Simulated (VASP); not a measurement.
# YBRh3 (Pm-3m) in VASP: single point with PBEsol

Aim: the single point of YBRh3 with PBEsol.

Program: VASP 6.6.1. These are calculated values, not measurements. Logs are shortened: lines on timing, memory, paths and dates and some standing lists are left out, and cuts for length are marked.

### 1 The cell of the first run

Symmetry: Pm-3m, No. 221, cubic system. The conventional cell has a = 4.164 Å, b = 4.164 Å, c = 4.164 Å, α = 90.00°, β = 90.00°, γ = 90.00°. Within 3.9 Å of Y (site symmetry m-3m) lie 12 Rh at 2.94 Å and 8 B at 3.61 Å. B (site symmetry m-3m) has 6 Rh at 2.08 Å within 2.8 Å. Within 2.8 Å of Rh (site symmetry 4/mmm) lie 2 B at 2.08 Å.

### 2 Single point, PBEsol

INCAR

```
  ALGO = Normal
  EDIFF = 1E-6
  ENCUT = 500
  GGA = PS
  GGA_COMPAT = F
  ISIF = 2
  ISMEAR = -1
  LASPH = T
  LCHARG = F
  LREAL = F
  LWAVE = F
  NBANDS = 38
  NELM = 120
  PREC = Accurate
  SIGMA = 0.1
```

KPOINTS

```
k-points
0
Gamma
  6 6 6
```

POSCAR

```
YBRh3
1.0
    4.1641000000      0.0000000000      0.0000000000
    0.0000000000      4.1641000000      0.0000000000
    0.0000000000      0.0000000000      4.1641000000
Y B Rh
1 1 3
Direct
    0.0000000000      0.0000000000      0.0000000000
    0.5000000000      0.5000000000      0.5000000000
    0.0000000000      0.5000000000      0.5000000000
    0.5000000000      0.0000000000      0.5000000000
    0.5000000000      0.5000000000      0.0000000000
```

Potentials or basis: VASP PAW PBE potentials, release 64 (Y_sv, B, Rh_pv).

Started as:

```bash
$ cat potpaw_PBE.64/Y_sv/POTCAR potpaw_PBE.64/B/POTCAR potpaw_PBE.64/Rh_pv/POTCAR > POTCAR
$ mpirun -np 1 vasp_std > vasp.out
```

OUTCAR:

```text
EDIFF = 1E-6
   ENCUT = 500
   GGA = PS
   ISIF = 2
   ISMEAR = -1
   LASPH = T
   LREAL = F
   NELM = 120
   PREC = Accurate

 ion  position               nearest neighbor table
   1  0.000  0.000  0.000-   3 2.94   4 2.94   5 2.94   3 2.94   4 2.94   3 2.94   5 2.94   3 2.94
                             4 2.94   5 2.94   4 2.94   5 2.94
   2  0.500  0.500  0.500-   3 2.08   4 2.08   5 2.08   5 2.08   4 2.08   3 2.08
   3  0.000  0.500  0.500-   2 2.08   2 2.08   4 2.94   5 2.94   1 2.94   5 2.94   1 2.94   4 2.94
                             1 2.94   1 2.94   4 2.94   5 2.94   5 2.94   4 2.94
   4  0.500  0.000  0.500-   2 2.08   2 2.08   3 2.94   5 2.94   1 2.94   5 2.94   1 2.94   3 2.94
                             5 2.94   5 2.94   1 2.94   3 2.94   1 2.94   3 2.94
   5  0.500  0.500  0.000-   2 2.08   2 2.08   3 2.94   4 2.94   1 2.94   3 2.94   4 2.94   1 2.94
                             4 2.94   4 2.94   1 2.94   3 2.94   3 2.94   1 2.94

  LATTYP: Found a simple cubic cell.
 ALAT       =     4.1641000000

  Lattice vectors:

 A1 = (   4.1641000000,   0.0000000000,   0.0000000000)
 A2 = (   0.0000000000,   4.1641000000,   0.0000000000)
 A3 = (   0.0000000000,   0.0000000000,   4.1641000000)

Analysis of symmetry for initial positions (statically):
=====================================================================
 Subroutine PRICEL returns:
 Original cell was already a primitive cell.

 Routine SETGRP: Setting up the symmetry group for a
 simple cubic supercell.

 Subroutine GETGRP returns: Found 48 space group operations
 (whereof 48 operations were pure point group operations)
 out of a pool of 48 trial point group operations.

The static configuration has the point symmetry O_h .

Analysis of symmetry for dynamics (positions and initial velocities):
=====================================================================
 Subroutine PRICEL returns:
 Original cell was already a primitive cell.

 Routine SETGRP: Setting up the symmetry group for a
 simple cubic supercell.

 Subroutine GETGRP returns: Found 48 space group operations
 (whereof 48 operations were pure point group operations)
 out of a pool of 48 trial point group operations.

The dynamic configuration has the point symmetry O_h .

 Subroutine INISYM returns: Found 48 space group operations
 (whereof 48 operations are pure point group operations),
 and found     1 'primitive' translations

----------------------------------------------------------------------------------------

                                     Primitive cell

  volume of cell :      72.2044

  direct lattice vectors                    reciprocal lattice vectors
     4.164100000  0.000000000  0.000000000     0.240147931  0.000000000  0.000000000
     0.000000000  4.164100000  0.000000000     0.000000000  0.240147931  0.000000000
     0.000000000  0.000000000  4.164100000     0.000000000  0.000000000  0.240147931

  length of vectors
     4.164100000  4.164100000  4.164100000     0.240147931  0.240147931  0.240147931

  position of ions in fractional coordinates (direct lattice)
     0.000000000  0.000000000  0.000000000
     0.500000000  0.500000000  0.500000000
     0.000000000  0.500000000  0.500000000
     0.500000000  0.000000000  0.500000000
     0.500000000  0.500000000  0.000000000

  ion indices of the primitive-cell ions
   primitive index   ion index
                 1           1
                 2           2
                 3           3
                 4           4
                 5           5

----------------------------------------------------------------------------------------

 KPOINTS: k-points

Automatic generation of k-mesh.
 Grid dimensions read from file:
 generate k-points for:    6    6    6

 Generating k-lattice:

  Cartesian coordinates                     Fractional coordinates (reciprocal lattice)
     0.040024655  0.000000000  0.000000000     0.166666667  0.000000000  0.000000000
     0.000000000  0.040024655  0.000000000     0.000000000  0.166666667  0.000000000
     0.000000000  0.000000000  0.040024655     0.000000000  0.000000000  0.166666667

  Length of vectors
     0.040024655  0.040024655  0.040024655

  Shift w.r.t. Gamma in fractional coordinates (k-lattice)
     0.000000000  0.000000000  0.000000000

 Subroutine IBZKPT returns following result:
 ===========================================

 Found     20 irreducible k-points:

 Following reciprocal coordinates:
            Coordinates               Weight
  0.000000  0.000000  0.000000      1.000000
  0.166667  0.000000  0.000000      6.000000
  0.333333  0.000000  0.000000      6.000000
  0.500000  0.000000  0.000000      3.000000
  0.166667  0.166667  0.000000     12.000000
  0.333333  0.166667  0.000000     24.000000
[... 12 lines left out ...]
  0.500000  0.500000  0.333333      6.000000
  0.500000  0.500000  0.500000      1.000000
   k-points           NKPTS =     20   k-points in BZ     NKDIM =     20   number of bands    NBANDS=     38
   number of dos      NEDOS =    301   number of ions     NIONS =      5
   total plane-waves  NPLWV =  27000
   dimension x,y,z NGX =    30 NGY =   30 NGZ =   30
   dimension x,y,z NGXF=    60 NGYF=   60 NGZF=   60
   ions per type =               1   1   3
   NGX,Y,Z   is equivalent  to a cutoff of  11.98, 11.98, 11.98 a.u.
   NGXF,Y,Z  is equivalent  to a cutoff of  23.95, 23.95, 23.95 a.u.
 SYSTEM =  unknown system
   PREC   = accura    normal or accurate (medium, high low for compatibility)
   ISTART =      0    job   : 0-new  1-cont  2-samecut
   ICHARG =      2    charge: 1-file 2-atom 10-const
   ISPIN  =      1    spin polarized calculation?
   LNONCOLLINEAR =      F non collinear calculations
   LSORBIT =      F    spin-orbit coupling
   LASPH  =      T    aspherical Exc in radial PAW
   ENCUT  =  500.0 eV  36.75 Ry    6.06 a.u.   7.59  7.59  7.59*2*pi/ulx,y,z
   NELM   =    120;   NELMIN=  2; NELMDL= -5     # of ELM steps
   EDIFF  = 0.1E-05   stopping-criterion for ELM
   LREAL  =      F    real-space projection
   EDIFFG = 0.1E-04   stopping-criterion for IOM
   NSW    =      0    number of steps for IOM
   IBRION =     -1    ionic relax: 0-MD 1-quasi-New 2-CG
   NFREE  =      0    steps in history (QN), initial steepest desc. (CG)
   ISIF   =      2    stress and relaxation
   ISYM   =      2    0-nonsym 1-usesym 2-fastsym
   POTIM  = 0.5000    time-step for ionic-motion
   TEBEG  =    0.0;   TEEND  =   0.0 temperature during run
   PSTRESS=    0.0 pullay stress
   NELECT =      59.0000    total number of electrons
   NUPDOWN=      -1.0000    fix difference up-down
   EMIN   =  10.00;   EMAX   =-10.00  energy-range for DOS
   EFERMI =   0.00;   METHOD = LEGACY
   ISMEAR =    -1;   SIGMA  =   0.10  broadening in eV -4-tet -1-fermi 0-gaus
   EFERMI_NEDOS =   21; number of points for ismear=-14 and -15
   IALGO  =     38    algorithm
   IMIX   =      4    mixing-type and parameters
     AMIX     =   0.40;   BMIX     =  1.00
     AMIX_MAG =   1.60;   BMIX_MAG =  1.00
  volume/ion in A,a.u.               =      14.44        97.45
  Fermi-wavevector in a.u.,A,eV,Ry     =   1.530515  2.892255 31.871337  2.342477
  Thomas-Fermi vector in A             =   2.637988
   LORBIT       =      0    0 simple, 1 ext, 2 COOP (PROOUT), +10 PAW based schemes
   GGA     = PS    functional components
   LHFCALC =     F    Hartree Fock is set to
   AEXX    =    0.0000 exact exchange contribution
   IVDW    =     0    specifies the selected vdW correction
   LEPSILON=     F    determine dielectric tensor
   LRPA    =     F    only Hartree local field effects (RPA)
 non-spin polarized calculation
  energy-cutoff  :      500.00
  volume of cell :       72.20
 maximum number of plane-waves:      1856
   NGX = 15   NGY = 15   NGZ = 15

 number of electron      58.9999978 magnetization

 Free energy of the ion-electron system (eV)
  ---------------------------------------------------
  ext. energy  EPLUGINS =         0.00000000
  ---------------------------------------------------
  free energy    TOTEN  =       -42.22446466 eV

  energy without entropy =      -42.11515212  energy(sigma->0) =      -42.16980839

 E-fermi :   8.3447     XC(G=0): -12.8723

 val. band max:        8.2990830212   @ k =   0.5000   0.3333   0.3333
 cond. band min:       8.3956014186   @ k =   0.5000   0.3333   0.3333
 fundamental gap:      0.0965183974
 Fermi energy:         8.3447263106

 k-point     1 :       0.0000    0.0000    0.0000
  band No.  band energies     occupation
      1     -38.0187      2.00000
      2     -38.0187      2.00000
      3     -38.0187      2.00000
      4     -37.5187      2.00000
      5     -37.5187      2.00000
      6     -37.5187      2.00000
[... 30 lines left out ...]
     37      14.4601      0.00000
     38      16.0669      0.00000

 k-point     2 :       0.1667    0.0000    0.0000
  band No.  band energies     occupation
      1     -38.0159      2.00000
      2     -38.0159      2.00000
      3     -38.0131      2.00000
      4     -37.5260      2.00000
      5     -37.5198      2.00000
      6     -37.5198      2.00000
[... 30 lines left out ...]
     37      14.3900      0.00000
     38      15.6229      0.00000

 k-point     3 :       0.3333    0.0000    0.0000
  band No.  band energies     occupation
      1     -38.0103      2.00000
      2     -38.0103      2.00000
      3     -38.0015      2.00000
      4     -37.5412      2.00000
      5     -37.5235      2.00000
      6     -37.5235      2.00000
[... 30 lines left out ...]
     37      14.2660      0.00000
[... 617 lines left out ...]
 k-point    19 :       0.5000    0.5000    0.3333
  band No.  band energies     occupation
      1     -38.1689      2.00000
      2     -37.9157      2.00000
      3     -37.8983      2.00000
      4     -37.6151      2.00000
      5     -37.6023      2.00000
      6     -37.6023      2.00000
[... 30 lines left out ...]
     37      14.4920      0.00000
     38      15.7948      0.00000

 k-point    20 :       0.5000    0.5000    0.5000
  band No.  band energies     occupation
      1     -38.1855      2.00000
      2     -37.8983      2.00000
      3     -37.8983      2.00000
      4     -37.6141      2.00000
      5     -37.6141      2.00000
      6     -37.6141      2.00000
[... 30 lines left out ...]
     37      14.0576      0.00000
     38      16.1884      0.00000

------------------------ aborting loop because EDIFF is reached ----------------------------------------

  FORCE on cell =-STRESS in cart. coord.  units (eV):
  Direction    XX          YY          ZZ          XY          YZ          ZX
  --------------------------------------------------------------------------------------
  -------------------------------------------------------------------------------------
  Total       -0.8534691     -0.8534691     -0.8534691      0.0000000      0.0000000      0.0000000
  in kB      -18.9380357    -18.9380357    -18.9380357      0.0000000      0.0000000      0.0000000
  external PRESSURE =     -18.9380357 kB  Pullay stress =       0.0000000 kB

 VOLUME and BASIS-vectors are now :
 -----------------------------------------------------------------------------
  energy-cutoff  :      500.00
  volume of cell :       72.20
      direct lattice vectors                 reciprocal lattice vectors
     4.164100000  0.000000000  0.000000000     0.240147931  0.000000000  0.000000000
     0.000000000  4.164100000  0.000000000     0.000000000  0.240147931  0.000000000
     0.000000000  0.000000000  4.164100000     0.000000000  0.000000000  0.240147931

 POSITION                                       TOTAL-FORCE (eV/Angst)
 -----------------------------------------------------------------------------------
      0.00000      0.00000      0.00000         0.000000      0.000000      0.000000
      2.08205      2.08205      2.08205         0.000000      0.000000      0.000000
      0.00000      2.08205      2.08205         0.000000      0.000000      0.000000
      2.08205      0.00000      2.08205         0.000000      0.000000      0.000000
      2.08205      2.08205      0.00000         0.000000      0.000000      0.000000
 -----------------------------------------------------------------------------------
    total drift:                                0.000000      0.000000     -0.000000

  FREE ENERGIE OF THE ION-ELECTRON SYSTEM (eV)
  ---------------------------------------------------
  free  energy   TOTEN  =       -42.2244646631 eV

  energy  without entropy=      -42.1151521156  energy(sigma->0) =      -42.16980839
```

Run time: 65 s. Hardware: 1 thread of Intel Xeon 8259CL, shared host; peak memory 0.21 GiB.

What came out:

```yaml
Free_energy: -42.2245 eV
Pressure: -1.9 GPa
Band_gap_on_the_k_mesh: zero (an odd number of electrons rules out a gap without spin polarisation)
```

Levels at points of the mesh, in eV from the Fermi level:
```
           k point  band 27  band 28  band 29  band 30  band 31  band 32
(0.00, 0.00, 0.00)    -0.67    -0.67     0.30     0.30     0.30     0.30
(0.50, 0.00, 0.00)    -1.15    -1.15    -0.73     0.31     1.89     1.89
(0.50, 0.50, 0.00)    -1.39    -1.14    -0.86    -0.55     1.59     1.59
(0.50, 0.50, 0.50)     0.14     0.14     0.14     1.55     1.55     1.55
```

Caveat: the PAW data sets were made with another functional, which shifts forces and pressure a little.
